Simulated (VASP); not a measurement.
The system is Te2Au.

```
CELL_PARAMETERS angstrom
3.59997 -2.07676 0.00207
3.59997 2.07676 0.00207
-0.00022 0.00000 5.07960
ATOMIC_POSITIONS crystal
Te 0.66703 0.66703 0.28922
Te 0.33297 0.33297 0.71078
Au 0.00000 0.00000 0.00000
```

Base run:

| Item | Value |
| --- | --- |
| Program | VASP 6.6.1 |
| Functional | r2SCAN |
| Potentials or basis | VASP PAW PBE potentials, release 64 (Te, Au) |
| Cutoff | 520 eV |
| k mesh | 10 × 10 × 8 |
| Occupations | methfessel-paxton, width 0.1 eV |
| Spin | no spin polarisation |

Its results: pressure 2.8 GPa.

**Question.** The run is repeated on the same cell with these changes: functional from r2SCAN to PBEsol. What comes out?

**Answer.** Pressure 0.0 GPa.

Caveats: the PAW data sets were made with another functional, which shifts forces and pressure a little.

Time and hardware: of two timed runs behind this (inputs of 3 atoms), the shorter took 48 s of wall time and the longer 3.2 min, on 4 MPI ranks of Intel Xeon 6975P-C (Granite Rapids). The hosts were shared with other jobs, which can slow a run.
